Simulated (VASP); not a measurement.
TiN (rock salt): the bulk modulus from VASP (plane waves, PAW) at several levels of theory. Static lattice, third-order Birch-Murnaghan fit over five volumes.  The measured value holds thermal and zero-point effects that the static calculation lacks.

```csv
level,bulk modulus (GPa),error against measurement
LDA,317,+10.1 %
PBE,275,-4.3 %
PBEsol,298,+3.5 %
RPBE,260,-9.8 %
AM05,297,+3.2 %
PBE-D4,291,+0.9 %
optB88-vdW,280,-2.7 %
rev-vdW-DF2,286,-0.6 %
revTPSS,286,-0.6 %
SCAN,296,+2.9 %
r2SCAN,293,+1.7 %
r2SCAN+rVV10,298,+3.4 %
```

Measured: 288 GPa (as given by V. Krasnenko et al., Solid State Sciences (2013), arXiv:1306.3139).

The cell of the LDA run:

```cif
data_N4Ti4
_chemical_formula_sum 'Ti4 N4'
_space_group_name_H-M_alt 'Fm-3m'
_space_group_IT_number 225
_space_group_name_Hall '-F 4 2 3'
_cell_length_a 4.17688
_cell_length_b 4.17688
_cell_length_c 4.17688
_cell_angle_alpha 90.000
_cell_angle_beta 90.000
_cell_angle_gamma 90.000
loop_
_atom_site_label
_atom_site_type_symbol
_atom_site_symmetry_multiplicity
_atom_site_Wyckoff_symbol
_atom_site_fract_x
_atom_site_fract_y
_atom_site_fract_z
_atom_site_occupancy
Ti1 Ti 4 a 0.00000 0.00000 0.00000 1
N1 N 4 b 0.50000 0.50000 0.50000 1
```
(The calculation used a cell of 2 atoms; values per cell refer to that cell.)

Only levels that ran to the end are used. Left out are those held back, those with too coarse a band path, GW runs whose mesh misses a band edge, hybrids' fits of cells that aren't cubic and levels without matching references; a question may draw on a part of the rest.

The compound is TiN in the rock salt structure.
